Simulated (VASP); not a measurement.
# KPbO3 (Pm-3m) in VASP: single point with PBEsol

Aim: the single point of KPbO3 with PBEsol.

Program: VASP 6.6.1. These are calculated values, not measurements. Logs are shortened: lines on timing, memory, paths and dates and some standing lists are left out, and cuts for length are marked.

## (1) The crystal as given

Symmetry: Pm-3m, No. 221, cubic system. The conventional cell has a = 4.361 Å, b = 4.361 Å, c = 4.361 Å, α = 90.00°, β = 90.00°, γ = 90.00°. Around K (site symmetry m-3m) lie 12 O at 3.08 Å. Pb (site symmetry m-3m) is surrounded by 6 O at 2.18 Å. O (site symmetry 4/mmm) has 2 Pb at 2.18 Å as nearest neighbours.

The cell comes from a database or a generator and needn't be the stable form of this composition.

## (2) Single point, PBEsol

File INCAR:

```
SYSTEM = KPbO3
PREC = Accurate
ENCUT = 520
EDIFF = 1E-6
ISMEAR = -1
SIGMA = 0.15
LREAL = .False.
LASPH = .True.
NELM = 60
ALGO = Normal
ISIF = 2
LWAVE = .False.
LCHARG = .False.
GGA = PS
NBANDS = 28
```

File KPOINTS:

```
regular mesh
0
Gamma
  6 6 6
  0 0 0
```

File POSCAR:

```
KPbO3
1.0
    4.3607840000      0.0000000000      0.0000000000
    0.0000000000      4.3607840000      0.0000000000
    0.0000000000      0.0000000000      4.3607840000
K Pb O
1 1 3
Direct
    0.0000000000      0.0000000000      0.0000000000
    0.5000000000      0.5000000000      0.5000000000
    0.5000000000      0.5000000000      0.0000000000
    0.5000000000      0.0000000000      0.5000000000
    0.0000000000      0.5000000000      0.5000000000
```

Potentials or basis: VASP PAW PBE potentials, release 64 (K_sv, Pb_d, O).

Launch:

```sh
cat potpaw_PBE.64/K_sv/POTCAR potpaw_PBE.64/Pb_d/POTCAR potpaw_PBE.64/O/POTCAR > POTCAR
mpirun -np 1 vasp_std > vasp.out
```

OUTCAR:

```text
SYSTEM = KPbO3
   PREC = Accurate
   ENCUT = 520
   EDIFF = 1E-6
   ISMEAR = -1
   LREAL = .False.
   LASPH = .True.
   NELM = 60
   ISIF = 2
   GGA = PS

 ion  position               nearest neighbor table
   1  0.000  0.000  0.000-   2 3.78   2 3.78   2 3.78   2 3.78   2 3.78   2 3.78   2 3.78   2 3.78

   2  0.500  0.500  0.500-   3 2.18   4 2.18   5 2.18   3 2.18   4 2.18   5 2.18   1 3.78   1 3.78
                             1 3.78   1 3.78   1 3.78   1 3.78   1 3.78   1 3.78
   3  0.500  0.500  0.000-   2 2.18   2 2.18
   4  0.500  0.000  0.500-   2 2.18   2 2.18
   5  0.000  0.500  0.500-   2 2.18   2 2.18

  LATTYP: Found a simple cubic cell.
 ALAT       =     4.3607840000

  Lattice vectors:

 A1 = (   4.3607840000,   0.0000000000,   0.0000000000)
 A2 = (   0.0000000000,   4.3607840000,   0.0000000000)
 A3 = (   0.0000000000,   0.0000000000,   4.3607840000)

Analysis of symmetry for initial positions (statically):
=====================================================================
 Subroutine PRICEL returns:
 Original cell was already a primitive cell.

 Routine SETGRP: Setting up the symmetry group for a
 simple cubic supercell.

 Subroutine GETGRP returns: Found 48 space group operations
 (whereof 48 operations were pure point group operations)
 out of a pool of 48 trial point group operations.

The static configuration has the point symmetry O_h .

Analysis of symmetry for dynamics (positions and initial velocities):
=====================================================================
 Subroutine PRICEL returns:
 Original cell was already a primitive cell.

 Routine SETGRP: Setting up the symmetry group for a
 simple cubic supercell.

 Subroutine GETGRP returns: Found 48 space group operations
 (whereof 48 operations were pure point group operations)
 out of a pool of 48 trial point group operations.

The dynamic configuration has the point symmetry O_h .

 Subroutine INISYM returns: Found 48 space group operations
 (whereof 48 operations are pure point group operations),
 and found     1 'primitive' translations

----------------------------------------------------------------------------------------

                                     Primitive cell

  volume of cell :      82.9266

  direct lattice vectors                    reciprocal lattice vectors
     4.360784000  0.000000000  0.000000000     0.229316563  0.000000000  0.000000000
     0.000000000  4.360784000  0.000000000     0.000000000  0.229316563  0.000000000
     0.000000000  0.000000000  4.360784000     0.000000000  0.000000000  0.229316563

  length of vectors
     4.360784000  4.360784000  4.360784000     0.229316563  0.229316563  0.229316563

  position of ions in fractional coordinates (direct lattice)
     0.000000000  0.000000000  0.000000000
     0.500000000  0.500000000  0.500000000
     0.500000000  0.500000000  0.000000000
     0.500000000  0.000000000  0.500000000
     0.000000000  0.500000000  0.500000000

  ion indices of the primitive-cell ions
   primitive index   ion index
                 1           1
                 2           2
                 3           3
                 4           4
                 5           5

----------------------------------------------------------------------------------------

 KPOINTS: regular mesh

Automatic generation of k-mesh.
 Grid dimensions read from file:
 generate k-points for:    6    6    6

 Generating k-lattice:

  Cartesian coordinates                     Fractional coordinates (reciprocal lattice)
     0.038219427  0.000000000  0.000000000     0.166666667  0.000000000  0.000000000
     0.000000000  0.038219427  0.000000000     0.000000000  0.166666667  0.000000000
     0.000000000  0.000000000  0.038219427     0.000000000  0.000000000  0.166666667

  Length of vectors
     0.038219427  0.038219427  0.038219427

  Shift w.r.t. Gamma in fractional coordinates (k-lattice)
     0.000000000  0.000000000  0.000000000

 Subroutine IBZKPT returns following result:
 ===========================================

 Found     20 irreducible k-points:

 Following reciprocal coordinates:
            Coordinates               Weight
  0.000000  0.000000  0.000000      1.000000
  0.166667  0.000000  0.000000      6.000000
  0.333333  0.000000  0.000000      6.000000
  0.500000  0.000000  0.000000      3.000000
  0.166667  0.166667  0.000000     12.000000
  0.333333  0.166667  0.000000     24.000000
[... 12 lines left out ...]
  0.500000  0.500000  0.333333      6.000000
  0.500000  0.500000  0.500000      1.000000
   k-points           NKPTS =     20   k-points in BZ     NKDIM =     20   number of bands    NBANDS=     28
   number of dos      NEDOS =    301   number of ions     NIONS =      5
   total plane-waves  NPLWV =  32768
   dimension x,y,z NGX =    32 NGY =   32 NGZ =   32
   dimension x,y,z NGXF=    64 NGYF=   64 NGZF=   64
   ions per type =               1   1   3
   NGX,Y,Z   is equivalent  to a cutoff of  12.20, 12.20, 12.20 a.u.
   NGXF,Y,Z  is equivalent  to a cutoff of  24.40, 24.40, 24.40 a.u.
 SYSTEM =  KPbO3
   PREC   = accura    normal or accurate (medium, high low for compatibility)
   ISTART =      0    job   : 0-new  1-cont  2-samecut
   ICHARG =      2    charge: 1-file 2-atom 10-const
   ISPIN  =      1    spin polarized calculation?
   LNONCOLLINEAR =      F non collinear calculations
   LSORBIT =      F    spin-orbit coupling
   LASPH  =      T    aspherical Exc in radial PAW
   ENCUT  =  520.0 eV  38.22 Ry    6.18 a.u.   8.11  8.11  8.11*2*pi/ulx,y,z
   NELM   =     60;   NELMIN=  2; NELMDL= -5     # of ELM steps
   EDIFF  = 0.1E-05   stopping-criterion for ELM
   LREAL  =      F    real-space projection
   EDIFFG = 0.1E-04   stopping-criterion for IOM
   NSW    =      0    number of steps for IOM
   IBRION =     -1    ionic relax: 0-MD 1-quasi-New 2-CG
   NFREE  =      0    steps in history (QN), initial steepest desc. (CG)
   ISIF   =      2    stress and relaxation
   ISYM   =      2    0-nonsym 1-usesym 2-fastsym
   POTIM  = 0.5000    time-step for ionic-motion
   TEBEG  =    0.0;   TEEND  =   0.0 temperature during run
   PSTRESS=    0.0 pullay stress
   NELECT =      41.0000    total number of electrons
   NUPDOWN=      -1.0000    fix difference up-down
   EMIN   =  10.00;   EMAX   =-10.00  energy-range for DOS
   EFERMI =   0.00;   METHOD = LEGACY
   ISMEAR =    -1;   SIGMA  =   0.15  broadening in eV -4-tet -1-fermi 0-gaus
   EFERMI_NEDOS =   21; number of points for ismear=-14 and -15
   IALGO  =     38    algorithm
   IMIX   =      4    mixing-type and parameters
     AMIX     =   0.40;   BMIX     =  1.00
     AMIX_MAG =   1.60;   BMIX_MAG =  1.00
  volume/ion in A,a.u.               =      16.59       111.92
  Fermi-wavevector in a.u.,A,eV,Ry     =   1.294508  2.446266 22.799990  1.675752
  Thomas-Fermi vector in A             =   2.426087
   LORBIT       =      0    0 simple, 1 ext, 2 COOP (PROOUT), +10 PAW based schemes
   GGA     = PS    functional components
   LHFCALC =     F    Hartree Fock is set to
   AEXX    =    0.0000 exact exchange contribution
   IVDW    =     0    specifies the selected vdW correction
   LEPSILON=     F    determine dielectric tensor
   LRPA    =     F    only Hartree local field effects (RPA)
 non-spin polarized calculation
  energy-cutoff  :      520.00
  volume of cell :       82.93
 maximum number of plane-waves:      2272
   NGX = 17   NGY = 17   NGZ = 17

 number of electron      40.9999979 magnetization

 Free energy of the ion-electron system (eV)
  ---------------------------------------------------
  ext. energy  EPLUGINS =         0.00000000
  ---------------------------------------------------
  free energy    TOTEN  =       -24.87411133 eV

  energy without entropy =      -24.54642275  energy(sigma->0) =      -24.71026704

 E-fermi :   1.1264     XC(G=0):  -9.8532

 val. band max:        1.1253475355   @ k =   0.5000   0.3333   0.0000
 cond. band min:       1.1338519545   @ k =   0.5000   0.3333   0.1667
 fundamental gap:      0.0085044190
 Fermi energy:         1.1264462710

 k-point     1 :       0.0000    0.0000    0.0000
  band No.  band energies     occupation
      1     -26.0282      2.00000
      2     -16.1631      2.00000
      3     -16.1631      2.00000
      4     -15.9165      2.00000
      5     -13.7612      2.00000
      6     -13.7612      2.00000
[... 20 lines left out ...]
     27      11.1202      0.00000
     28      11.1202      0.00000

 k-point     2 :       0.1667    0.0000    0.0000
  band No.  band energies     occupation
      1     -26.0267      2.00000
      2     -16.1617      2.00000
      3     -16.0863      2.00000
      4     -15.8019      2.00000
      5     -13.7689      2.00000
      6     -13.7689      2.00000
[... 20 lines left out ...]
     27      11.0822      0.00000
     28      11.1887      0.00000

 k-point     3 :       0.3333    0.0000    0.0000
  band No.  band energies     occupation
      1     -26.0237      2.00000
      2     -16.1588      2.00000
      3     -16.0529      2.00000
      4     -15.3063      2.00000
      5     -13.7843      2.00000
      6     -13.7843      2.00000
[... 20 lines left out ...]
     27      10.9815      0.00000
     28      11.3414      0.00000

 k-point     4 :       0.5000    0.0000    0.0000
  band No.  band energies     occupation
      1     -26.0222      2.00000
      2     -16.1574      2.00000
      3     -16.0522      2.00000
      4     -14.8292      2.00000
      5     -13.7920      2.00000
      6     -13.7920      2.00000
[... 454 lines left out ...]
     27      11.7069      0.00000
     28      12.1144      0.00000

 k-point    19 :       0.5000    0.5000    0.3333
  band No.  band energies     occupation
      1     -26.0138      2.00000
      2     -15.3686      2.00000
      3     -14.8178      2.00000
      4     -14.8178      2.00000
      5     -14.1819      2.00000
      6     -13.8238      2.00000
[... 20 lines left out ...]
     27      12.0848      0.00000
     28      12.5047      0.00000

 k-point    20 :       0.5000    0.5000    0.5000
  band No.  band energies     occupation
      1     -26.0127      2.00000
      2     -14.8098      2.00000
      3     -14.8098      2.00000
      4     -14.8098      2.00000
      5     -14.1817      2.00000
      6     -14.1817      2.00000
[... 20 lines left out ...]
     27      12.7073      0.00000
     28      12.7169      0.00000

------------------------ aborting loop because EDIFF is reached ----------------------------------------

  FORCE on cell =-STRESS in cart. coord.  units (eV):
  Direction    XX          YY          ZZ          XY          YZ          ZX
  --------------------------------------------------------------------------------------
  -------------------------------------------------------------------------------------
  Total       -1.9797214     -1.9797214     -1.9797214      0.0000000      0.0000000     -0.0000000
  in kB      -38.2490749    -38.2490749    -38.2490749      0.0000000      0.0000000     -0.0000000
  external PRESSURE =     -38.2490749 kB  Pullay stress =       0.0000000 kB

 VOLUME and BASIS-vectors are now :
 -----------------------------------------------------------------------------
  energy-cutoff  :      520.00
  volume of cell :       82.93
      direct lattice vectors                 reciprocal lattice vectors
     4.360784000  0.000000000  0.000000000     0.229316563  0.000000000  0.000000000
     0.000000000  4.360784000  0.000000000     0.000000000  0.229316563  0.000000000
     0.000000000  0.000000000  4.360784000     0.000000000  0.000000000  0.229316563

 POSITION                                       TOTAL-FORCE (eV/Angst)
 -----------------------------------------------------------------------------------
      0.00000      0.00000      0.00000         0.000000      0.000000      0.000000
      2.18039      2.18039      2.18039         0.000000      0.000000      0.000000
      2.18039      2.18039      0.00000         0.000000      0.000000      0.000000
      2.18039      0.00000      2.18039         0.000000      0.000000      0.000000
      0.00000      2.18039      2.18039         0.000000      0.000000      0.000000
 -----------------------------------------------------------------------------------
    total drift:                                0.000000     -0.000000     -0.000000

  FREE ENERGIE OF THE ION-ELECTRON SYSTEM (eV)
  ---------------------------------------------------
  free  energy   TOTEN  =       -24.8741113305 eV

  energy  without entropy=      -24.5464227505  energy(sigma->0) =      -24.71026704
```

Run time: 46 s. Hardware: 1 thread of Intel Xeon Platinum 8259CL at 2.50GHz (Skylake/Cascade Lake), shared host; peak memory 0.19 GiB.

Results:

```
Free energy            : -24.8741 eV
Pressure               : -3.8 GPa
Band gap on the k mesh : none (metal or under the smearing width)
```

Levels at points of the mesh, in eV from the Fermi level:
| k point | band 17 | band 18 | band 19 | band 20 | band 21 | band 22 | band 23 | band 24 | band 25 | band 26 |
| --- | --- | --- | --- | --- | --- | --- | --- | --- | --- | --- |
| (0.00, 0.00, 0.00) | -0.55 | -0.55 | -0.55 | -0.55 | -0.55 | -0.55 | 6.55 | 8.10 | 8.10 | 9.99 |
| (0.50, 0.00, 0.00) | -0.81 | -0.63 | -0.63 | -0.62 | -0.62 | 2.91 | 7.42 | 9.15 | 9.64 | 9.80 |
| (0.50, 0.50, 0.00) | -1.08 | -0.73 | -0.73 | -0.13 | 0.14 | 4.65 | 7.68 | 7.68 | 9.47 | 9.85 |
| (0.50, 0.50, 0.50) | -0.13 | -0.13 | 0.16 | 0.16 | 0.16 | 6.14 | 6.34 | 6.34 | 6.34 | 9.57 |

Caveat: the PAW data sets were made with another functional, which shifts forces and pressure a little; an odd number of electrons without spin polarisation forces a metal; a magnetic or distorted state may lie lower.
